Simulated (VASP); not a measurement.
# SbAs (R-3m) in VASP: further runs

SbAs is run at these levels: PBEsol; tasks: single point.

All numbers are computed with VASP 6.6.1; they aren't measurements. Logs are shortened: lines on timing, memory, paths and dates and some standing lists are left out, and cuts for length are marked.

**1. The cell of the first run**

It takes space group R-3m (No. 166, trigonal). Conventional cell: a = 4.126 Å, b = 4.126 Å, c = 10.837 Å, α = 90.00°, β = 90.00°, γ = 120.00°. Within 3.9 Å of Sb (site symmetry -3m) lie 6 As at 2.99 Å. As (site symmetry -3m) has 6 Sb at 2.99 Å within 3.9 Å.

**2. Single point, PBEsol (strain +0.025 along x and y, +0.000 along z)**

The input, INCAR:

```
SYSTEM = SbAs
PREC     = Accurate       ! precision mode
ENCUT    = 520            ! plane-wave cutoff, eV
EDIFF    = 1E-7           ! SCF threshold, eV
ISMEAR   = 0              ! smearing method
SIGMA    = 0.15           ! smearing width, eV
LREAL    = .False.        ! projectors in reciprocal space
LASPH    = .True.         ! aspherical terms in the spheres
NELM     = 80             ! most SCF steps
ALGO     = Normal         ! electronic algorithm
ISIF     = 2              ! what is computed and relaxed
LWAVE    = .False.        ! write WAVECAR
LCHARG   = .False.        ! write CHGCAR
GGA      = PS             ! functional
NBANDS   = 12             ! bands
```

The input, KPOINTS:

```
regular mesh
0
Gamma
  12 12 12
  0 0 0
```

The input, POSCAR:

```
SbAs
1.0
    2.0630675820      1.1911126238      3.6123300000
   -2.0630675820      1.1911126238      3.6123300000
    0.0000000000     -2.3822252477      3.6123300000
Sb As
1 1
Direct
    0.5000000000      0.5000000000      0.5000000000
    0.0000000000      0.0000000000      0.0000000000
```

Potentials or basis: VASP PAW PBE potentials, release 64 (Sb, As).

Launch:

```console
$ cat potpaw_PBE.64/Sb/POTCAR potpaw_PBE.64/As/POTCAR > POTCAR
$ mpirun -np 1 vasp_std > vasp.out
```

OUTCAR:

```text
SYSTEM = SbAs
   PREC = Accurate
   ENCUT = 520
   EDIFF = 1E-7
   ISMEAR = 0
   LREAL = .False.
   LASPH = .True.
   NELM = 80
   ISIF = 2
   GGA = PS

 ion  position               nearest neighbor table
   1  0.500  0.500  0.500-   2 2.99   2 2.99   2 2.99   2 2.99   2 2.99   2 2.99
   2  0.000  0.000  0.000-   1 2.99   1 2.99   1 2.99   1 2.99   1 2.99   1 2.99

  LATTYP: Found a trigonal (rhomboedric) cell.
 ALAT       =     4.3271151082
 COS(alpha) =     0.5453679918

  Lattice vectors:

 A1 = (   2.0630675820,   1.1911126238,   3.6123300000)
 A2 = (  -2.0630675820,   1.1911126238,   3.6123300000)
 A3 = (   0.0000000000,  -2.3822252477,   3.6123300000)

Analysis of symmetry for initial positions (statically):
=====================================================================
 Subroutine PRICEL returns:
 Original cell was already a primitive cell.

 Routine SETGRP: Setting up the symmetry group for a
 trigonal (rhombohedral) supercell.

 Subroutine GETGRP returns: Found 12 space group operations
 (whereof 12 operations were pure point group operations)
 out of a pool of 12 trial point group operations.

The static configuration has the point symmetry D_3d.

Analysis of symmetry for dynamics (positions and initial velocities):
=====================================================================
 Subroutine PRICEL returns:
 Original cell was already a primitive cell.

 Routine SETGRP: Setting up the symmetry group for a
 trigonal (rhombohedral) supercell.

 Subroutine GETGRP returns: Found 12 space group operations
 (whereof 12 operations were pure point group operations)
 out of a pool of 12 trial point group operations.

The dynamic configuration has the point symmetry D_3d.

 Subroutine INISYM returns: Found 12 space group operations
 (whereof 12 operations are pure point group operations),
 and found     1 'primitive' translations

----------------------------------------------------------------------------------------

                                     Primitive cell

  volume of cell :      53.2605

  direct lattice vectors                    reciprocal lattice vectors
     2.063067582  1.191112624  3.612330000     0.242357548  0.139925195  0.092276545
    -2.063067582  1.191112624  3.612330000    -0.242357548  0.139925195  0.092276545
     0.000000000 -2.382225248  3.612330000     0.000000000 -0.279850391  0.092276545

  length of vectors
     4.327115108  4.327115108  4.327115108     0.294671346  0.294671346  0.294671346

  position of ions in fractional coordinates (direct lattice)
     0.500000000  0.500000000  0.500000000
[... 83 lines left out ...]
   NFREE  =      0    steps in history (QN), initial steepest desc. (CG)
   ISIF   =      2    stress and relaxation
   ISYM   =      2    0-nonsym 1-usesym 2-fastsym
   POTIM  = 0.5000    time-step for ionic-motion
   TEBEG  =    0.0;   TEEND  =   0.0 temperature during run
   PSTRESS=    0.0 pullay stress
   NELECT =      10.0000    total number of electrons
   NUPDOWN=      -1.0000    fix difference up-down
   EMIN   =  10.00;   EMAX   =-10.00  energy-range for DOS
   EFERMI =   0.00;   METHOD = LEGACY
   ISMEAR =     0;   SIGMA  =   0.15  broadening in eV -4-tet -1-fermi 0-gaus
   EFERMI_NEDOS =   21; number of points for ismear=-14 and -15
   IALGO  =     38    algorithm
   IMIX   =      4    mixing-type and parameters
     AMIX     =   0.40;   BMIX     =  1.00
     AMIX_MAG =   1.60;   BMIX_MAG =  1.00
  volume/ion in A,a.u.               =      26.63       179.71
  Fermi-wavevector in a.u.,A,eV,Ry     =   0.937432  1.771490 11.956515  0.878779
  Thomas-Fermi vector in A             =   2.064542
   LORBIT       =      0    0 simple, 1 ext, 2 COOP (PROOUT), +10 PAW based schemes
   GGA     = PS    functional components
   LHFCALC =     F    Hartree Fock is set to
   AEXX    =    0.0000 exact exchange contribution
   IVDW    =     0    specifies the selected vdW correction
   LEPSILON=     F    determine dielectric tensor
   LRPA    =     F    only Hartree local field effects (RPA)
 non-spin polarized calculation
 Gauss-broadening in eV      SIGMA  =   0.15
  energy-cutoff  :      520.00
  volume of cell :       53.26
 maximum number of plane-waves:      1456
   NGX = 17   NGY = 17   NGZ = 17

 number of electron      10.0000000 magnetization

 Free energy of the ion-electron system (eV)
  ---------------------------------------------------
  ext. energy  EPLUGINS =         0.00000000
  ---------------------------------------------------
  free energy    TOTEN  =        -9.48543230 eV

  energy without entropy =       -9.47355167  energy(sigma->0) =       -9.47949198

 E-fermi :   5.6771     XC(G=0):  -9.7948

 val. band max:        5.6758396006   @ k =  -0.0833   0.4167   0.0833
 cond. band min:       5.6795112439   @ k =   0.3333   0.2500   0.2500
 fundamental gap:      0.0036716433
 Fermi energy:         5.6771437083

 k-point     1 :       0.0000    0.0000    0.0000
  band No.  band energies     occupation
      1      -7.3168      2.00000
      2       0.2821      2.00000
      3       3.5565      2.00000
      4       4.3753      2.00000
      5       4.3753      2.00000
      6       9.0739      0.00000
      7       9.0739      0.00000
      8       9.3916      0.00000
      9      10.5853      0.00000
     10      11.4344      0.00000
     11      11.4344      0.00000
     12      13.3268      0.00000
[... 331 lines left out ...]
 k-point    24 :      -0.4167    0.1667   -0.0000
  band No.  band energies     occupation
      1      -4.9821      2.00000
      2      -3.7008      2.00000
      3       2.4016      2.00000
      4       3.6934      2.00000
      5       4.1516      2.00000
      6       6.4830      0.00000
      7       7.0806      0.00000
      8       9.0952      0.00000
      9      13.0835      0.00000
     10      13.8012      0.00000
     11      14.6925      0.00000
     12      16.7218      0.00000

 [... further k-points ...]
[... 5 lines left out ...]
  --------------------------------------------------------------------------------------
  -------------------------------------------------------------------------------------
  Total       -1.8404741     -1.8404741     -2.7329984      0.0000000      0.0000000      0.0000000
  in kB      -55.3650047    -55.3650047    -82.2138529      0.0000000      0.0000000      0.0000000
  external PRESSURE =     -64.3146208 kB  Pullay stress =       0.0000000 kB

 VOLUME and BASIS-vectors are now :
 -----------------------------------------------------------------------------
  energy-cutoff  :      520.00
  volume of cell :       53.26
      direct lattice vectors                 reciprocal lattice vectors
     2.063067582  1.191112624  3.612330000     0.242357548  0.139925195  0.092276545
    -2.063067582  1.191112624  3.612330000    -0.242357548  0.139925195  0.092276545
     0.000000000 -2.382225248  3.612330000     0.000000000 -0.279850391  0.092276545

 POSITION                                       TOTAL-FORCE (eV/Angst)
 -----------------------------------------------------------------------------------
      0.00000     -0.00000      5.41850         0.000000      0.000000      0.000000
      0.00000      0.00000      0.00000        -0.000000     -0.000000      0.000000
 -----------------------------------------------------------------------------------
    total drift:                               -0.000000     -0.000000     -0.000000

  FREE ENERGIE OF THE ION-ELECTRON SYSTEM (eV)
  ---------------------------------------------------
  free  energy   TOTEN  =        -9.4854322980 eV

  energy  without entropy=       -9.4735516657  energy(sigma->0) =       -9.47949198
```

OSZICAR:

```text
N       E                     dE             d eps       ncg     rms          rms(c)
DAV:   1     0.224560938316E+02    0.22456E+02   -0.38907E+03  4536   0.680E+02
DAV:   2    -0.807136331108E+01   -0.30527E+02   -0.29360E+02  6116   0.101E+02
DAV:   3    -0.954917506560E+01   -0.14778E+01   -0.14621E+01  5640   0.212E+01
DAV:   4    -0.956008604767E+01   -0.10911E-01   -0.10907E-01  5228   0.220E+00
DAV:   5    -0.956017554098E+01   -0.89493E-04   -0.89493E-04  5632   0.224E-01    0.253E+00
DAV:   6    -0.948582748490E+01    0.74348E-01   -0.39542E-01  4884   0.181E+00    0.148E+00
DAV:   7    -0.948603080674E+01   -0.20332E-03   -0.17532E-02  5604   0.738E-01    0.671E-01
DAV:   8    -0.948546325343E+01    0.56755E-03   -0.21897E-03  4928   0.219E-01    0.865E-02
DAV:   9    -0.948543010720E+01    0.33146E-04   -0.52568E-04  5276   0.858E-02    0.423E-02
DAV:  10    -0.948543261139E+01   -0.25042E-05   -0.55332E-05  5148   0.401E-02    0.403E-03
DAV:  11    -0.948543265529E+01   -0.43899E-07   -0.18444E-06  5608   0.796E-03    0.316E-03
DAV:  12    -0.948543231815E+01    0.33713E-06   -0.14531E-07  4368   0.227E-03    0.452E-04
DAV:  13    -0.948543229797E+01    0.20179E-07   -0.28369E-08  2868   0.832E-04
   1 F= -.94854323E+01 E0= -.94794920E+01  d E =-.118806E-01
```

It took 1.7 min on 1 thread of Intel Xeon 8259CL, shared host; peak memory 0.28 GiB.

Results:

```
Free energy            : -9.4854 eV
Pressure               : -6.4 GPa
Band gap on the k mesh : zero (bands 5 and 6 overlap by 0.80 eV)
```

Levels at points of the mesh, in eV from the Fermi level:
| k point | band 3 | band 4 | band 5 | band 6 | band 7 | band 8 |
| --- | --- | --- | --- | --- | --- | --- |
| (0.00, 0.00, 0.00) | -2.12 | -1.30 | -1.30 | 3.40 | 3.40 | 3.71 |
| (0.50, 0.00, 0.00) | -1.06 | -0.73 | -0.67 | -0.10 | -0.09 | 0.37 |
| (0.50, 0.50, 0.00) | -5.62 | -3.76 | -3.22 | 2.59 | 5.10 | 5.30 |
| (0.50, 0.50, 0.50) | -0.52 | -0.52 | 0.17 | 0.21 | 0.21 | 0.91 |

Caveat: the cell differs from its parent crystal (strain +0.025 along x and y, +0.000 along z); the cell stands under tension; the PAW data sets were made with another functional, which shifts forces and pressure a little; spin-orbit coupling is left out, which moves the levels of the heavy elements.

**3. Single point, PBEsol (strain +0.025 along x and y, +0.025 along z)**

The input, INCAR:

```
SYSTEM = SbAs
PREC     = Accurate       ! precision mode
ENCUT    = 520            ! plane-wave cutoff, eV
EDIFF    = 1E-7           ! SCF threshold, eV
ISMEAR   = 0              ! smearing method
SIGMA    = 0.15           ! smearing width, eV
LREAL    = .FALSE.        ! projectors in reciprocal space
LASPH    = .TRUE.         ! aspherical terms in the spheres
NELM     = 100            ! most SCF steps
ALGO     = Normal         ! electronic algorithm
ISIF     = 2              ! what is computed and relaxed
LWAVE    = .FALSE.        ! write WAVECAR
LCHARG   = .TRUE.         ! write CHGCAR
GGA      = PS             ! functional
LELF     = .TRUE.         ! ELF
LVHAR    = .TRUE.       
NBANDS   = 12             ! bands
```

The input, KPOINTS:

```
Automatic mesh
0
G
  12 12 12
  0 0 0
```

The input, POSCAR:

```
SbAs
1.0
    2.0630675820      1.1911126238      3.7026382500
   -2.0630675820      1.1911126238      3.7026382500
    0.0000000000     -2.3822252477      3.7026382500
Sb As
1 1
Direct
    0.5000000000      0.5000000000      0.5000000000
    0.0000000000      0.0000000000      0.0000000000
```

Potentials or basis: VASP PAW PBE potentials, release 64 (Sb, As).

Launch:

```console
$ cat potpaw_PBE.64/Sb/POTCAR potpaw_PBE.64/As/POTCAR > POTCAR
$ mpirun -np 1 vasp_std > vasp.out
```

It took 3.5 min on 1 thread of Intel Xeon 8259CL, shared host; peak memory 0.3 GiB.

It converged, with:

| Property | Result |
| --- | --- |
| Free energy | -9.4093 eV |
| Pressure | -7.6 GPa |
| Band gap on the k mesh | zero (bands 5 and 6 overlap by 1.03 eV) |

Stress tensor (GPa, compression positive):
```
 -6.30   0.00   0.00
  0.00  -6.30   0.00
  0.00   0.00 -10.10
```

Levels at points of the mesh, in eV from the Fermi level:
| k point | band 2 | band 3 | band 4 | band 5 | band 6 | band 7 | band 8 | band 9 |
| --- | --- | --- | --- | --- | --- | --- | --- | --- |
| (0.00, 0.00, 0.00) | -5.55 | -2.22 | -1.13 | -1.13 | 3.32 | 3.32 | 3.75 | 4.84 |
| (0.50, 0.00, 0.00) | -9.47 | -1.08 | -0.78 | -0.63 | -0.06 | -0.02 | 0.31 | 8.15 |
| (0.50, 0.50, 0.00) | -7.81 | -5.43 | -3.70 | -2.99 | 2.73 | 4.91 | 5.15 | 6.46 |
| (0.50, 0.50, 0.50) | -9.85 | -0.36 | -0.36 | 0.30 | 0.37 | 0.37 | 1.00 | 8.22 |

Caveat: the cell differs from its parent crystal (strain +0.025 along x and y, +0.025 along z); the cell stands under tension; the PAW data sets were made with another functional, which shifts forces and pressure a little; spin-orbit coupling is left out, which moves the levels of the heavy elements.

**4. Single point, PBEsol (strain +0.025 along x and y, +0.050 along z)**

The input, INCAR:

```
PREC     = Accurate       # precision mode
ENCUT    = 520            # plane-wave cutoff, eV
EDIFF    = 1E-6           # SCF threshold, eV
ISMEAR   = 0              # smearing method
SIGMA    = 0.15           # smearing width, eV
LREAL    = F              # projectors in reciprocal space
LASPH    = T              # aspherical terms in the spheres
NELM     = 60             # most SCF steps
ALGO     = Normal         # electronic algorithm
ISIF     = 2              # what is computed and relaxed
LWAVE    = F              # write WAVECAR
LCHARG   = F              # write CHGCAR
GGA      = PS             # functional
NBANDS   = 12             # bands
```

The input, KPOINTS:

```
regular mesh
0
Gamma
  12 12 12
```

The input, POSCAR:

```
SbAs
1.0
    2.0630675820      1.1911126238      3.7929465000
   -2.0630675820      1.1911126238      3.7929465000
    0.0000000000     -2.3822252477      3.7929465000
Sb As
1 1
Direct
    0.5000000000      0.5000000000      0.5000000000
    0.0000000000      0.0000000000      0.0000000000
```

Launch:

```console
$ cat potpaw_PBE.64/Sb/POTCAR potpaw_PBE.64/As/POTCAR > POTCAR
$ mpirun -np 1 vasp_std > vasp.out
```

It took 3 min on 1 thread of Intel Xeon 8259CL, shared host; peak memory 0.3 GiB.

Results (log left out):

```
Free energy            : -9.3182 eV
Pressure               : -8.5 GPa
Band gap on the k mesh : zero (bands 5 and 6 overlap by 1.22 eV)
```

Stress tensor (GPa, compression positive):
```
 -6.90   0.00   0.00
  0.00  -6.90   0.00
  0.00   0.00 -11.79
```

Levels at points of the mesh, in eV from the Fermi level:
| k point | band 2 | band 3 | band 4 | band 5 | band 6 | band 7 | band 8 | band 9 |
| --- | --- | --- | --- | --- | --- | --- | --- | --- |
| (0.00, 0.00, 0.00) | -5.71 | -2.31 | -0.97 | -0.97 | 3.25 | 3.25 | 3.77 | 4.80 |
| (0.50, 0.00, 0.00) | -9.33 | -1.11 | -0.89 | -0.54 | -0.02 | 0.05 | 0.25 | 7.89 |
| (0.50, 0.50, 0.00) | -7.81 | -5.24 | -3.63 | -2.77 | 2.86 | 4.71 | 5.00 | 6.18 |
| (0.50, 0.50, 0.50) | -9.79 | -0.21 | -0.21 | 0.41 | 0.52 | 0.52 | 1.06 | 8.07 |

Caveat: the cell differs from its parent crystal (strain +0.025 along x and y, +0.050 along z); the cell stands under tension; the PAW data sets were made with another functional, which shifts forces and pressure a little; spin-orbit coupling is left out, which moves the levels of the heavy elements.

**5. The runs side by side**

```tsv
cell	gap on the mesh (eV)	pressure (GPa)
a = 4.327 Å, angles 57.0°, 2 atoms	none	-6.4
a = 4.403 Å, angles 55.9°, 2 atoms	none	-7.6
a = 4.479 Å, angles 54.9°, 2 atoms	none	-8.5
```

Alike in all rows: task single point; level PBEsol; potentials or basis VASP PAW PBE potentials, release 64 (Sb, As); no spin polarisation; k mesh 12 × 12 × 12; cutoff (eV) 520; smearing gaussian 0.15 eV.

Caveats: the cell stands under tension; the PAW data sets were made with another functional, which shifts forces and pressure a little; spin-orbit coupling is left out, which moves the levels of the heavy elements.

Absolute energies hang on the potentials; compare differences alone.
